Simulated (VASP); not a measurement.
# MgH2: structure and properties in VASP

Aim: relax MgH2, then compute properties on the relaxed cell. The steps: full relaxation (AM05), second relaxation, density, ELF and potential (AM05), band structure (AM05), density of states (AM05), zone-centre phonons (AM05), volume scan with AM05 and fit for AM05. The start is a cell from a database of measured crystal structures.

Method: AM05; plane waves and PAW (Mg, H), in VASP 6.6.1.

## (1) Set-up

Before any relaxation, the start is as follows. Symmetry: P4_2/mnm, No. 136, tetragonal system. The conventional cell has a = 4.517 Å, b = 4.517 Å, c = 3.021 Å, α = 90.00°, β = 90.00°, γ = 90.00°. Nearest to Mg lie 6 H at 1.95 Å. Nearest to H lie 3 Mg at 1.95 Å. Farther neighbours are not listed.

Coordinates:

```cif
data_structure
_symmetry_space_group_name_H-M 'P4_2/mnm'
_symmetry_Int_Tables_number 136
_cell_length_a 4.5168
_cell_length_b 4.5168
_cell_length_c 3.0205
_cell_angle_alpha 90.000
_cell_angle_beta 90.000
_cell_angle_gamma 90.000
_cell_volume 61.62
loop_
_atom_site_label
_atom_site_type_symbol
_atom_site_symmetry_multiplicity
_atom_site_Wyckoff_symbol
_atom_site_fract_x
_atom_site_fract_y
_atom_site_fract_z
_atom_site_occupancy
Mg1 Mg 2 a 0.00000 0.00000 0.00000 1
H1 H 4 f 0.30600 0.30600 0.00000 1
```

## (2) Full relaxation (AM05)

Properties are meant for the cell that this level of theory prefers, so cell and atoms are relaxed first (ISIF = 3) until forces and stress are small; EDIFFG sets the threshold. AM05 is built from the electron gas and the surface model, and does well on lattice constants.

Input file INCAR:

```
SYSTEM = MgH2
PREC = Accurate
ENCUT = 400
EDIFF = 1E-06
NELM = 100
ISMEAR = 0
SIGMA = 0.05
LREAL = .FALSE.
ALGO = Normal
GGA = AM
NBANDS = 10
LORBIT = 11
LWAVE = .FALSE.
LCHARG = .FALSE.
KPAR = 4
IBRION = 2
NSW = 60
ISIF = 3
EDIFFG = -0.01
```

Input file POSCAR:

```
MgH2
1.0
    4.5168000000      0.0000000000      0.0000000000
    0.0000000000      4.5168000000      0.0000000000
    0.0000000000      0.0000000000      3.0205000000
Mg H
2 4
Direct
    0.0000000000      0.0000000000      0.0000000000
    0.5000000000      0.5000000000      0.5000000000
    0.3060000000      0.3060000000      0.0000000000
    0.1940000000      0.8060000000      0.5000000000
    0.6940000000      0.6940000000      0.0000000000
    0.8060000000      0.1940000000      0.5000000000
```

Input file KPOINTS:

```
Automatic mesh
0
Gamma
5 5 7
0 0 0
```

PAW data sets: Mg and H (PBE family, release 64).

The run is started by

```bash
mpirun -np 4 vasp_std
```

Output:

```text
[banner, memory and clock lines left out]
running    4 mpi-ranks, on    1 nodes
 distrk:  each k-point on    1 cores,    4 groups
 distr:  one band on    1 cores,    1 groups

 POSCAR found type information on POSCAR MgH
 POSCAR found :  2 types and       6 ions
|                                                                             |
|               ----> ADVICE to this user running VASP <----                  |
|                                                                             |
|     You enforced a specific xc type in the INCAR file but a different       |
|     [... a line on the potential file left out ...]
|     I HOPE YOU KNOW WHAT YOU ARE DOING!                                     |
|                                                                             |

 LDA part: xc-table for (Slater+PW92), standard interpolation
 POSCAR, INCAR and KPOINTS ok, starting setup
 FFT: planning ... GRIDC
 FFT: planning ... GRID_SOFT
 FFT: planning ... GRID
 WAVECAR not read
 entering main loop
       N       E                     dE             d eps       ncg     rms          rms(c)
DAV:   1    -0.236621823874E+01   -0.23662E+01   -0.26964E+03   480   0.488E+02
DAV:   2    -0.176275685678E+02   -0.15261E+02   -0.14874E+02   568   0.705E+01
DAV:   3    -0.183042531801E+02   -0.67668E+00   -0.67617E+00   634   0.163E+01
DAV:   4    -0.183063974358E+02   -0.21443E-02   -0.21442E-02   584   0.961E-01
DAV:   5    -0.183064153590E+02   -0.17923E-04   -0.17923E-04   572   0.891E-02    0.597E+00
DAV:   6    -0.175084825442E+02    0.79793E+00   -0.55827E-01   514   0.377E+00    0.310E+00
DAV:   7    -0.172354705052E+02    0.27301E+00   -0.74552E-01   532   0.473E+00    0.471E-01
DAV:   8    -0.172430268084E+02   -0.75563E-02   -0.18072E-02   520   0.880E-01    0.646E-02
DAV:   9    -0.172430068881E+02    0.19920E-04   -0.35427E-04   624   0.123E-01    0.201E-02
DAV:  10    -0.172430445538E+02   -0.37666E-04   -0.66866E-05   514   0.556E-02    0.102E-02
DAV:  11    -0.172430426174E+02    0.19364E-05   -0.56674E-06   556   0.111E-02    0.190E-03
DAV:  12    -0.172430426321E+02   -0.14689E-07   -0.24690E-07   300   0.350E-03
   1 F= -.17243043E+02 E0= -.17243043E+02  d E =-.172430E+02
 curvature:   0.00 expect dE= 0.000E+00 dE for cont linesearch  0.000E+00
 trial: gam= 0.00000 g(F)=  0.624E-03 g(S)=  0.336E-02 ort = 0.000E+00 (trialstep = 0.100E+01)
 search vector abs. value=  0.399E-02
 bond charge predicted
       N       E                     dE             d eps       ncg     rms          rms(c)
DAV:   1    -0.172462626114E+02   -0.32200E-02   -0.16930E-02   504   0.975E-01    0.590E-02
DAV:   2    -0.172462129867E+02    0.49625E-04   -0.15705E-04   548   0.843E-02    0.335E-02
DAV:   3    -0.172461866631E+02    0.26324E-04   -0.62399E-05   556   0.373E-02    0.300E-03
DAV:   4    -0.172461866287E+02    0.34478E-07   -0.16866E-06   474   0.822E-03
   2 F= -.17246187E+02 E0= -.17246187E+02  d E =-.314400E-02
[...]
3 F= -.17247695E+02 E0= -.17247695E+02  d E =-.465212E-02
[...]
4 F= -.17247696E+02 E0= -.17247696E+02  d E =-.465356E-02
[...]
5 F= -.17247927E+02 E0= -.17247927E+02  d E =-.230901E-03
 trial-energy change:   -0.000231  1 .order   -0.000230   -0.000302   -0.000158
 step:   2.6395(harm=  2.6395)  dis= 0.00257  next Energy=   -17.248013 (dE=-0.317E-03)
 bond charge predicted
       N       E                     dE             d eps       ncg     rms          rms(c)
DAV:   1    -0.172480328317E+02   -0.10579E-03   -0.71538E-03   544   0.588E-01    0.296E-02
DAV:   2    -0.172480207314E+02    0.12100E-04   -0.59726E-05   512   0.553E-02    0.173E-02
DAV:   3    -0.172480127999E+02    0.79315E-05   -0.16918E-05   568   0.194E-02    0.121E-03
DAV:   4    -0.172480128603E+02   -0.60450E-07   -0.31713E-07   288   0.407E-03
   6 F= -.17248013E+02 E0= -.17248013E+02  d E =-.316667E-03
 curvature:  -1.40 expect dE=-0.916E-06 dE for cont linesearch -0.671E-08
 trial: gam= 0.00568 g(F)=  0.291E-06 g(S)=  0.365E-06 ort =-0.110E-05 (trialstep = 0.154E+01)
 search vector abs. value=  0.651E-06
 reached required accuracy - stopping structural energy minimisation
```

Elapsed: 9 s, on 4 MPI ranks of Intel Xeon Platinum 8559C (Emerald Rapids), shared host; peak memory 0.56 GiB.

The logs omit lines about the potential files and the build; timing stands in the text.

OUTCAR, selected parts (step 2):

```text
ion  position               nearest neighbor table
   1  0.000  0.000  0.000-   4 1.95   6 1.95   4 1.95   6 1.95   5 1.95   3 1.95   2 3.53   2 3.53
                             2 3.53   2 3.53   2 3.53   2 3.53   2 3.53   2 3.53
   2  0.500  0.500  0.500-   3 1.95   5 1.95   3 1.95   5 1.95   4 1.95   6 1.95   1 3.53   1 3.53
                             1 3.53   1 3.53   1 3.53   1 3.53   1 3.53   1 3.53
   3  0.306  0.306  0.000-   2 1.95   2 1.95   1 1.95
   4  0.194  0.806  0.500-   1 1.95   1 1.95   2 1.95
   5  0.694  0.694  0.000-   2 1.95   2 1.95   1 1.95
   6  0.806  0.194  0.500-   1 1.95   1 1.95   2 1.95

  LATTYP: Found a simple tetragonal cell.
 ALAT       =     4.5168000000
 C/A-ratio  =     0.6687256465

 Subroutine GETGRP returns: Found 16 space group operations
 (whereof  8 operations were pure point group operations)

The static configuration has the point symmetry D_2h.
 The point group associated with its full space group is D_4h.

 Found     24 irreducible k-points:

   k-points           NKPTS =     24   k-points in BZ     NKDIM =     24   number of bands    NBANDS=     10

   dimension x,y,z NGX =    30 NGY =   30 NGZ =   20
   dimension x,y,z NGXF=    60 NGYF=   60 NGZF=   40

   ENCUT  =  400.0 eV  29.40 Ry    5.42 a.u.   7.37  7.37  4.93*2*pi/ulx,y,z

   NELECT =       8.0000    total number of electrons

 k-points in reciprocal lattice and weights: Automatic mesh
   0.00000000  0.00000000  0.00000000       0.006
   0.20000000  0.00000000  0.00000000       0.023
   0.40000000  0.00000000  0.00000000       0.023
   0.20000000  0.20000000  0.00000000       0.023
   0.40000000  0.20000000  0.00000000       0.046
   0.40000000  0.40000000  0.00000000       0.023
   0.00000000  0.00000000  0.14285714       0.011
   0.20000000  0.00000000  0.14285714       0.046
   0.40000000  0.00000000  0.14285714       0.046
[...]
0.40000000  0.20000000  0.42857143       0.091
   0.40000000  0.40000000  0.42857143       0.046

 average (electrostatic) potential at core
       1 -39.5378       2 -39.5378       3 -33.5424       4 -33.5424       5 -33.5424
       6 -33.5424

 E-fermi :  -0.1653

 k-point     1 :       0.0000    0.0000    0.0000
  band No.  band energies     occupation
      1      -7.0234      2.00000
      2      -1.8976      2.00000
      3      -1.8976      2.00000
      4      -0.8471      2.00000
      5       4.0742      0.00000
      6       4.5698      0.00000
      7       8.6880      0.00000
      8       8.6880      0.00000
      9      10.4344      0.00000
    ...

 k-point     2 :       0.2000    0.0000    0.0000
  band No.  band energies     occupation
      1      -6.7527      2.00000
      2      -3.0867      2.00000
      3      -1.7151      2.00000
      4      -0.4398      2.00000
      5       4.1880      0.00000
      6       5.3460      0.00000
      7       7.0910      0.00000
      8       9.3445      0.00000
      9      10.9531      0.00000
    ...

 k-point     3 :       0.4000    0.0000    0.0000
  band No.  band energies     occupation
      1      -5.9559      2.00000
      2      -4.6835      2.00000
      3      -1.2215      2.00000
      4      -0.6330      2.00000
      5       4.3519      0.00000
      6       5.3820      0.00000
      7       8.0011      0.00000
      8      10.5988      0.00000
      9      11.1728      0.00000
    ...

  Total       -0.0033172     -0.0033172      0.0048363      0.0000000      0.0000000      0.0000000
  in kB       -0.0880005     -0.0880005      0.1283013      0.0000000      0.0000000      0.0000000
  external PRESSURE =      -0.0158999 kB  Pullay stress =       0.0000000 kB

  energy-cutoff  :      400.00
  volume of cell :       60.39
      direct lattice vectors                 reciprocal lattice vectors
     4.481611377  0.000000000  0.000000000     0.223134028  0.000000000  0.000000000
    -0.000000000  4.481611377  0.000000000    -0.000000000  0.223134028  0.000000000
     0.000000000  0.000000000  3.006963391     0.000000000  0.000000000  0.332561415

 POSITION                                       TOTAL-FORCE (eV/Angst)
 -----------------------------------------------------------------------------------
      0.00000      0.00000      0.00000         0.000000      0.000000     -0.000000
      2.24081      2.24081      1.50348         0.000000      0.000000     -0.000000
      1.36437      1.36437      0.00000         0.000868      0.000868      0.000000
      0.87643      3.60518      1.50348        -0.000868      0.000868      0.000000
      3.11724      3.11724      0.00000        -0.000868     -0.000868     -0.000000
      3.60518      0.87643      1.50348         0.000868     -0.000868     -0.000000
 -----------------------------------------------------------------------------------
    total drift:                               -0.000000      0.000000      0.000000

  FREE ENERGIE OF THE ION-ELECTRON SYSTEM (eV)
  ---------------------------------------------------
  free  energy   TOTEN  =       -17.2480128603 eV

  energy  without entropy=      -17.2480128603  energy(sigma->0) =      -17.24801286

 reached required accuracy - stopping structural energy minimisation

 total charge
# of ion       s       p       d       tot
------------------------------------------
    1        0.153   0.154   0.041   0.348
    2        0.153   0.154   0.041   0.348
    3        0.561   0.002   0.000   0.564
    4        0.561   0.002   0.000   0.564
    5        0.561   0.002   0.000   0.564
    6        0.561   0.002   0.000   0.564
--------------------------------------------------
tot          2.552   0.317   0.081   2.950

[... 3 further parts left out ...]
```

CONTCAR:

```
MgH2
   1.00000000000000
     4.4816113773573525    0.0000000000000000    0.0000000000000000
    -0.0000000000000000    4.4816113773573525    0.0000000000000000
     0.0000000000000000    0.0000000000000000    3.0069633912582101
  Mg              H
     2     4
Direct
     0.0000000000000000    0.0000000000000000    0.0000000000000000
     0.5000000000000000    0.5000000000000000    0.5000000000000000
     0.3044375503256198    0.3044375503256198    0.0000000000000000
     0.1955624496743801    0.8044375503256199    0.5000000000000000
     0.6955624496743801    0.6955624496743801    0.0000000000000000
     0.8044375503256199    0.1955624496743801    0.5000000000000000
```

The gap is read on the k-mesh alone, so it is an upper bound where the band edges lie off the mesh. The PAW data sets were made with PBE, which is usual practice but a small mismatch for other functionals. The run keeps the 16 symmetry operations of its start, so it cannot find a distortion of lower symmetry.

Relaxation path:

```tsv
step	energy less that of the first step (eV)	largest force (eV/Å)	pressure (GPa)	volume (Å³)
1	0.0000	0.0569	-0.97	61.62
2	-0.0031	0.0437	-0.52	61.07
3	-0.0047	0.0248	0.10	60.33
4	-0.0047	0.0252	0.09	60.35
5	-0.0049	0.0127	0.04	60.37
6	-0.0050	0.0012	0.00	60.39
```

```tsv
conventional cell, symmetrised	before	after	change
a (Å)	4.517	4.482	-0.8 %
b (Å)	4.517	4.482	-0.8 %
c (Å)	3.021	3.007	-0.4 %
volume (Å³/atom)	10.27	10.07	-2.0 %
```

Final coordinates:

```cif
data_structure
_symmetry_space_group_name_H-M 'P 1'
_symmetry_Int_Tables_number 1
_cell_length_a 4.4816
_cell_length_b 4.4816
_cell_length_c 3.0070
_cell_angle_alpha 90.000
_cell_angle_beta 90.000
_cell_angle_gamma 90.000
_cell_volume 60.39
loop_
_atom_site_label
_atom_site_type_symbol
_atom_site_fract_x
_atom_site_fract_y
_atom_site_fract_z
_atom_site_occupancy
Mg1 Mg 0.00000 0.00000 0.00000 1
Mg2 Mg 0.50000 0.50000 0.50000 1
H3 H 0.30444 0.30444 0.00000 1
H4 H 0.19556 0.80444 0.50000 1
H5 H 0.69556 0.69556 0.00000 1
H6 H 0.80444 0.19556 0.50000 1
```

A gap read on the k-mesh alone can miss the band edges.

This step gave:

```
electrons                       : 8
bands                           : 10
irreducible k points            : 24
symmetry operations             : 16
free energy (TOTEN)             : -17.25 eV
Fermi energy                    : -0.1653 eV
pressure                        : -0.001590 GPa
metallic                        : no
valence top at k                : 0.2, 0, 0
conduction bottom at k          : 0.4, 0.4, 0.4286
least direct gap at k           : 0.2, 0, 0
SCF cycles over all ionic steps : 30
gap on the k-mesh               : 3.741 eV
least direct gap on the k-mesh  : 4.628 eV
```

It ends with a largest force of 0.001 eV/Å and a pressure of 0.00 GPa. The volume lies -2.0 % from that of the database's start, which holds the thermal and zero-point expansion of its experiment.

[end of part 1 of 6]

[Lines on the potential files, build, host, timing and source positions are cut from VASP's logs without a mark.]

[Logs are printed without paths, hosts, clocks, repeated set-up lines and the standing remarks that a program may print on its own settings, such as how far it seeks lower states.]

[Hosts, paths, dates, database ids (printed as entryN), source tags and the programs' standing remarks are cut or masked in the printed files.]

[A measured line is paired with the nearest computed mode of its activity, which favours agreement.]

[In band tables of VASP the shares of atoms and orbitals are scaled to a sum of 1 inside the atoms' spheres.]
